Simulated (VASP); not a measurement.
# LaZn5 (P6/mmm) in VASP: a series of runs

Runs on LaZn5. Level: PBEsol. Tasks: single point.

All numbers are computed with VASP 6.6.1; they aren't measurements. Logs are shortened: lines on timing, memory, paths and dates and some standing lists are left out, and cuts for length are marked.

**1. The cell of the first run**

Symmetry: P6/mmm, No. 191, hexagonal system. Conventional cell: a = 5.465 Å, b = 5.465 Å, c = 4.257 Å, α = 90.00°, β = 90.00°, γ = 120.00°. Within 4.3 Å of La (site symmetry 6/mmm) lie 18 Zn at 3.16 to 3.46 Å and 2 La at 4.26 Å. Zn (site symmetry -6m2) has 9 Zn at 2.65 to 3.16 Å and 3 La at 3.16 Å within 3.5 Å. Within 3.5 Å of Zn (site symmetry mmm) lie 8 Zn at 2.65 to 2.73 Å and 4 La at 3.46 Å.

**2. Single point, PBEsol**

Contents of INCAR:

```
SYSTEM = LaZn5
PREC     = Accurate       ! precision mode
ENCUT    = 520            ! plane-wave cutoff, eV
EDIFF    = 1E-7           ! SCF threshold, eV
ISMEAR   = 0              ! smearing method
SIGMA    = 0.1            ! smearing width, eV
LREAL    = .False.        ! projectors in reciprocal space
LASPH    = .True.         ! aspherical terms in the spheres
NELM     = 100            ! most SCF steps
ALGO     = Normal         ! electronic algorithm
ISIF     = 2              ! what is computed and relaxed
LWAVE    = .False.        ! write WAVECAR
LCHARG   = .False.        ! write CHGCAR
GGA      = PS             ! functional
NBANDS   = 44             ! bands
```

Contents of KPOINTS:

```
Automatic mesh
0
Gamma
  6 6 6
  0 0 0
```

Contents of POSCAR:

```
LaZn5
1.0
    5.4654000000      0.0000000000      0.0000000000
   -2.7327000000      4.7331752418      0.0000000000
    0.0000000000      0.0000000000      4.2574000000
La Zn
1 5
Direct
    0.0000000000      0.0000000000      0.0000000000
    0.3333333333      0.6666666667      0.0000000000
    0.6666666667      0.3333333333      0.0000000000
    0.5000000000      0.0000000000      0.5000000000
    0.5000000000      0.5000000000      0.5000000000
    0.0000000000      0.5000000000      0.5000000000
```

Potentials or basis: VASP PAW PBE potentials, release 64 (La, Zn).

The run is started by

```bash
> cat potpaw_PBE.64/La/POTCAR potpaw_PBE.64/Zn/POTCAR > POTCAR
> mpirun -np 1 vasp_std > vasp.out
```

OUTCAR:

```text
SYSTEM = LaZn5
   PREC = Accurate
   ENCUT = 520
   EDIFF = 1E-7
   ISMEAR = 0
   LREAL = .False.
   LASPH = .True.
   NELM = 100
   ISIF = 2
   GGA = PS

 ion  position               nearest neighbor table
   1  0.000  0.000  0.000-   2 3.16   3 3.16   2 3.16   3 3.16   3 3.16   2 3.16
   2  0.333  0.667  0.000-   4 2.65   4 2.65   6 2.65   6 2.65   5 2.65   5 2.65   1 3.16   1 3.16
                             1 3.16
   3  0.667  0.333  0.000-   4 2.65   4 2.65   6 2.65   6 2.65   5 2.65   5 2.65   1 3.16   1 3.16
                             1 3.16
   4  0.500  0.000  0.500-   2 2.65   3 2.65   2 2.65   3 2.65   5 2.73   6 2.73   5 2.73   6 2.73

   5  0.500  0.500  0.500-   2 2.65   3 2.65   2 2.65   3 2.65   4 2.73   4 2.73   6 2.73   6 2.73

   6  0.000  0.500  0.500-   2 2.65   3 2.65   2 2.65   3 2.65   4 2.73   4 2.73   5 2.73   5 2.73

  LATTYP: Found a hexagonal cell.
 ALAT       =     5.4654000000
 C/A-ratio  =     0.7789731767

  Lattice vectors:

 A1 = (   5.4654000000,   0.0000000000,   0.0000000000)
 A2 = (  -2.7327000000,   4.7331752418,   0.0000000000)
 A3 = (   0.0000000000,   0.0000000000,   4.2574000000)

Analysis of symmetry for initial positions (statically):
=====================================================================
 Subroutine PRICEL returns:
 Original cell was already a primitive cell.

 Routine SETGRP: Setting up the symmetry group for a
 hexagonal supercell.

 Subroutine GETGRP returns: Found 24 space group operations
 (whereof 24 operations were pure point group operations)
 out of a pool of 24 trial point group operations.

The static configuration has the point symmetry D_6h.

Analysis of symmetry for dynamics (positions and initial velocities):
=====================================================================
 Subroutine PRICEL returns:
 Original cell was already a primitive cell.

 Routine SETGRP: Setting up the symmetry group for a
 hexagonal supercell.

 Subroutine GETGRP returns: Found 24 space group operations
 (whereof 24 operations were pure point group operations)
 out of a pool of 24 trial point group operations.

The dynamic configuration has the point symmetry D_6h.

 Subroutine INISYM returns: Found 24 space group operations
 (whereof 24 operations are pure point group operations),
 and found     1 'primitive' translations

----------------------------------------------------------------------------------------

                                     Primitive cell

  volume of cell :     110.1334

  direct lattice vectors                    reciprocal lattice vectors
     5.465400000  0.000000000  0.000000000     0.182969225  0.105637331  0.000000000
    -2.732700000  4.733175242  0.000000000     0.000000000  0.211274662  0.000000000
     0.000000000  0.000000000  4.257400000     0.000000000  0.000000000  0.234885141

  length of vectors
     5.465400000  5.465400000  4.257400000     0.211274662  0.211274662  0.234885141

  position of ions in fractional coordinates (direct lattice)
     0.000000000  0.000000000  0.000000000
     0.333333333  0.666666667  0.000000000
     0.666666667  0.333333333  0.000000000
     0.500000000  0.000000000  0.500000000
     0.500000000  0.500000000  0.500000000
     0.000000000  0.500000000  0.500000000

  ion indices of the primitive-cell ions
   primitive index   ion index
                 1           1
                 2           2
                 3           3
                 4           4
                 5           5
                 6           6

----------------------------------------------------------------------------------------

 KPOINTS: Automatic mesh

Automatic generation of k-mesh.
 Grid dimensions read from file:
 generate k-points for:    6    6    6

 Generating k-lattice:

  Cartesian coordinates                     Fractional coordinates (reciprocal lattice)
     0.030494871  0.017606222  0.000000000     0.166666667  0.000000000  0.000000000
     0.000000000  0.035212444  0.000000000     0.000000000  0.166666667  0.000000000
     0.000000000  0.000000000  0.039147524     0.000000000  0.000000000  0.166666667

  Length of vectors
     0.035212444  0.035212444  0.039147524

  Shift w.r.t. Gamma in fractional coordinates (k-lattice)
     0.000000000  0.000000000  0.000000000

 Subroutine IBZKPT returns following result:
 ===========================================

 Found     28 irreducible k-points:

 Following reciprocal coordinates:
            Coordinates               Weight
  0.000000  0.000000  0.000000      1.000000
  0.166667 -0.000000  0.000000      6.000000
  0.333333 -0.000000  0.000000      6.000000
  0.500000  0.000000  0.000000      3.000000
  0.166667  0.166667  0.000000      6.000000
  0.333333  0.166667  0.000000     12.000000
[... 16 lines left out ...]
  0.166667 -0.000000  0.500000      6.000000
  0.333333 -0.000000  0.500000      6.000000
 [... further k-points ...]
   k-points           NKPTS =     28   k-points in BZ     NKDIM =     28   number of bands    NBANDS=     44
   number of dos      NEDOS =    301   number of ions     NIONS =      6
   total plane-waves  NPLWV =  56448
   dimension x,y,z NGX =    42 NGY =   42 NGZ =   32
   dimension x,y,z NGXF=    84 NGYF=   84 NGZF=   64
   ions per type =               1   5
   NGX,Y,Z   is equivalent  to a cutoff of  12.78, 12.78, 12.50 a.u.
   NGXF,Y,Z  is equivalent  to a cutoff of  25.55, 25.55, 24.99 a.u.
 SYSTEM =  LaZn5
   PREC   = accura    normal or accurate (medium, high low for compatibility)
   ISTART =      0    job   : 0-new  1-cont  2-samecut
   ICHARG =      2    charge: 1-file 2-atom 10-const
   ISPIN  =      1    spin polarized calculation?
   LNONCOLLINEAR =      F non collinear calculations
   LSORBIT =      F    spin-orbit coupling
   LASPH  =      T    aspherical Exc in radial PAW
   ENCUT  =  520.0 eV  38.22 Ry    6.18 a.u.  10.16 10.16  7.92*2*pi/ulx,y,z
   NELM   =    100;   NELMIN=  2; NELMDL= -5     # of ELM steps
   EDIFF  = 0.1E-06   stopping-criterion for ELM
   LREAL  =      F    real-space projection
   EDIFFG = 0.1E-05   stopping-criterion for IOM
   NSW    =      0    number of steps for IOM
   IBRION =     -1    ionic relax: 0-MD 1-quasi-New 2-CG
   NFREE  =      0    steps in history (QN), initial steepest desc. (CG)
   ISIF   =      2    stress and relaxation
   ISYM   =      2    0-nonsym 1-usesym 2-fastsym
   POTIM  = 0.5000    time-step for ionic-motion
   TEBEG  =    0.0;   TEEND  =   0.0 temperature during run
   PSTRESS=    0.0 pullay stress
   NELECT =      71.0000    total number of electrons
   NUPDOWN=      -1.0000    fix difference up-down
   EMIN   =  10.00;   EMAX   =-10.00  energy-range for DOS
   EFERMI =   0.00;   METHOD = LEGACY
   ISMEAR =     0;   SIGMA  =   0.10  broadening in eV -4-tet -1-fermi 0-gaus
   EFERMI_NEDOS =   21; number of points for ismear=-14 and -15
   IALGO  =     38    algorithm
   IMIX   =      4    mixing-type and parameters
     AMIX     =   0.40;   BMIX     =  1.00
     AMIX_MAG =   1.60;   BMIX_MAG =  1.00
  volume/ion in A,a.u.               =      18.36       123.87
  Fermi-wavevector in a.u.,A,eV,Ry     =   1.414234  2.672515 27.212440  2.000058
  Thomas-Fermi vector in A             =   2.535797
   LORBIT       =      0    0 simple, 1 ext, 2 COOP (PROOUT), +10 PAW based schemes
   GGA     = PS    functional components
   LHFCALC =     F    Hartree Fock is set to
   AEXX    =    0.0000 exact exchange contribution
   IVDW    =     0    specifies the selected vdW correction
   LEPSILON=     F    determine dielectric tensor
   LRPA    =     F    only Hartree local field effects (RPA)
 non-spin polarized calculation
 Gauss-broadening in eV      SIGMA  =   0.10
  energy-cutoff  :      520.00
  volume of cell :      110.13
 maximum number of plane-waves:      2994
 NGX is ok and might be reduce to    42
   NGX = 21   NGY = 21   NGZ = 15

 number of electron      71.0000035 magnetization

 Free energy of the ion-electron system (eV)
  ---------------------------------------------------
  ext. energy  EPLUGINS =         0.00000000
  ---------------------------------------------------
  free energy    TOTEN  =       -15.07969073 eV

  energy without entropy =      -15.06654597  energy(sigma->0) =      -15.07311835

 E-fermi :   4.4144     XC(G=0): -11.1755

 val. band max:        4.3940454861   @ k =   0.3333   0.3333   0.0000
 cond. band min:       4.4326752017   @ k =   0.3333   0.1667   0.0000
 fundamental gap:      0.0386297156
 Fermi energy:         4.4143851819

 k-point     1 :       0.0000    0.0000    0.0000
  band No.  band energies     occupation
      1     -28.2134      2.00000
      2     -12.0402      2.00000
      3     -12.0402      2.00000
      4     -11.7503      2.00000
      5      -4.8539      2.00000
      6      -3.5178      2.00000
[... 36 lines left out ...]
     43       6.6215      0.00000
     44       6.8577      0.00000

 k-point     2 :       0.1667   -0.0000    0.0000
  band No.  band energies     occupation
      1     -28.2130      2.00000
      2     -12.0613      2.00000
      3     -12.0435      2.00000
      4     -11.7502      2.00000
      5      -4.6734      2.00000
      6      -3.4440      2.00000
[... 36 lines left out ...]
     43       6.6388      0.00000
     44       6.7239      0.00000

 k-point     3 :       0.3333   -0.0000    0.0000
  band No.  band energies     occupation
      1     -28.2121      2.00000
      2     -12.1022      2.00000
      3     -12.0499      2.00000
      4     -11.7500      2.00000
      5      -4.2485      2.00000
      6      -3.3433      2.00000
[... 36 lines left out ...]
     43       6.6378      0.00000
     44       6.7663      0.00000

 k-point     4 :       0.5000    0.0000    0.0000
  band No.  band energies     occupation
      1     -28.2117      2.00000
      2     -12.1221      2.00000
      3     -12.0532      2.00000
      4     -11.7500      2.00000
      5      -3.9504      2.00000
      6      -3.4798      2.00000
[... 882 lines left out ...]
     43       6.6177      0.00000
     44       6.9829      0.00000

 k-point    23 :       0.1667   -0.0000    0.5000
  band No.  band energies     occupation
      1     -28.1988      2.00000
      2     -12.0269      2.00000
      3     -12.0235      2.00000
      4     -12.0142      2.00000
      5      -3.6708      2.00000
      6      -3.6473      2.00000
[... 36 lines left out ...]
     43       6.6117      0.00000
     44       7.0525      0.00000

 k-point    24 :       0.3333   -0.0000    0.5000
  band No.  band energies     occupation
      1     -28.1982      2.00000
      2     -12.0548      2.00000
      3     -12.0171      2.00000
      4     -12.0142      2.00000
      5      -3.5839      2.00000
      6      -3.4928      2.00000
[... 36 lines left out ...]
     43       6.6054      0.00000
     44       6.6908      0.00000

 [... further k-points ...]

------------------------ aborting loop because EDIFF is reached ----------------------------------------

  FORCE on cell =-STRESS in cart. coord.  units (eV):
  Direction    XX          YY          ZZ          XY          YZ          ZX
  --------------------------------------------------------------------------------------
  -------------------------------------------------------------------------------------
  Total       -2.7327483     -2.7327483     -2.2608012      0.0000000     -0.0000000      0.0000000
  in kB      -39.7549514    -39.7549514    -32.8892496      0.0000000     -0.0000000      0.0000000
  external PRESSURE =     -37.4663841 kB  Pullay stress =       0.0000000 kB

 VOLUME and BASIS-vectors are now :
 -----------------------------------------------------------------------------
  energy-cutoff  :      520.00
  volume of cell :      110.13
      direct lattice vectors                 reciprocal lattice vectors
     5.465400000  0.000000000  0.000000000     0.182969225  0.105637331  0.000000000
    -2.732700000  4.733175242  0.000000000     0.000000000  0.211274662  0.000000000
     0.000000000  0.000000000  4.257400000     0.000000000  0.000000000  0.234885141

 POSITION                                       TOTAL-FORCE (eV/Angst)
 -----------------------------------------------------------------------------------
      0.00000      0.00000      0.00000         0.000000      0.000000      0.000000
     -0.00000      3.15545      0.00000        -0.000000      0.000000      0.000000
      2.73270      1.57773      0.00000         0.000000     -0.000000      0.000000
      2.73270      0.00000      2.12870         0.000000      0.000000      0.000000
      1.36635      2.36659      2.12870         0.000000      0.000000      0.000000
     -1.36635      2.36659      2.12870         0.000000      0.000000      0.000000
 -----------------------------------------------------------------------------------
    total drift:                               -0.000000      0.000000      0.000000

  FREE ENERGIE OF THE ION-ELECTRON SYSTEM (eV)
  ---------------------------------------------------
  free  energy   TOTEN  =       -15.0796907340 eV

  energy  without entropy=      -15.0665459694  energy(sigma->0) =      -15.07311835
```

Wall time 2.8 min (1 thread of Intel Xeon Platinum 8375C at 2.90GHz (Ice Lake), shared host); peak memory 0.3 GiB.

Results:

* Free energy: -15.0797 eV
* Pressure: -3.7 GPa
* Band gap on the k mesh: zero (an odd number of electrons rules out a gap without spin polarisation)

Stress tensor (GPa, compression positive):
```
-3.98  0.00  0.00
 0.00 -3.98  0.00
 0.00  0.00 -3.29
```

Levels at points of the mesh, in eV from the Fermi level:
| k point | band 32 | band 33 | band 34 | band 35 | band 36 | band 37 | band 38 | band 39 |
| --- | --- | --- | --- | --- | --- | --- | --- | --- |
| (0.00, 0.00, 0.00) | -2.81 | -2.81 | -0.97 | -0.83 | 0.16 | 0.16 | 2.05 | 2.05 |
| (0.50, 0.00, 0.00) | -2.64 | -2.34 | -0.63 | 0.35 | 0.62 | 1.20 | 1.28 | 1.73 |
| (0.00, 0.00, 0.50) | -2.16 | -1.92 | -1.92 | -1.01 | -1.01 | -0.44 | 0.20 | 0.20 |
| (0.50, 0.00, 0.50) | -4.58 | -4.27 | -1.83 | -0.58 | -0.14 | 0.80 | 1.53 | 1.94 |

Caveat: the cell stands under tension; the PAW data sets were made with another functional, which shifts forces and pressure a little; spin-orbit coupling is left out, which moves the levels of the heavy elements.

**3. Single point, PBEsol**

Contents of INCAR:

```
PREC = Accurate ; ENCUT = 520
EDIFF = 1E-7 ; ISMEAR = 0
SIGMA = 0.1 ; LREAL = F
LASPH = T ; NELM = 100
ALGO = Normal ; ISIF = 2
LWAVE = F ; LCHARG = F
GGA = PS ; NBANDS = 44
```

Contents of KPOINTS:

```
Automatic mesh
0
Gamma
  9 9 8
```

POSCAR is that of step 2.

Potentials or basis: VASP PAW PBE potentials, release 64 (La, Zn).

The run is started by

```bash
> cat potpaw_PBE.64/La/POTCAR potpaw_PBE.64/Zn/POTCAR > POTCAR
> mpirun -np 1 vasp_std > vasp.out
```

It took 5.6 min on 1 thread of Intel Xeon Platinum 8375C at 2.90GHz (Ice Lake), shared host; peak memory 0.4 GiB.

Results (log left out):

```yaml
Free_energy: -15.0787 eV
Pressure: -3.7 GPa
Band_gap_on_the_k_mesh: zero (an odd number of electrons rules out a gap without spin polarisation)
```

Stress tensor (GPa, compression positive):
```
-3.77  0.00  0.00
 0.00 -3.77  0.00
 0.00  0.00 -3.55
```

Levels at points of the mesh, in eV from the Fermi level:
```
           k point  band 34  band 35  band 36  band 37  band 38  band 39
(0.00, 0.00, 0.00)    -1.03    -0.88     0.11     0.11     2.01     2.01
(0.00, 0.00, 0.50)    -1.97    -1.05    -1.05    -0.50     0.14     0.14
```

Caveat: the cell stands under tension; the PAW data sets were made with another functional, which shifts forces and pressure a little; spin-orbit coupling is left out, which moves the levels of the heavy elements.
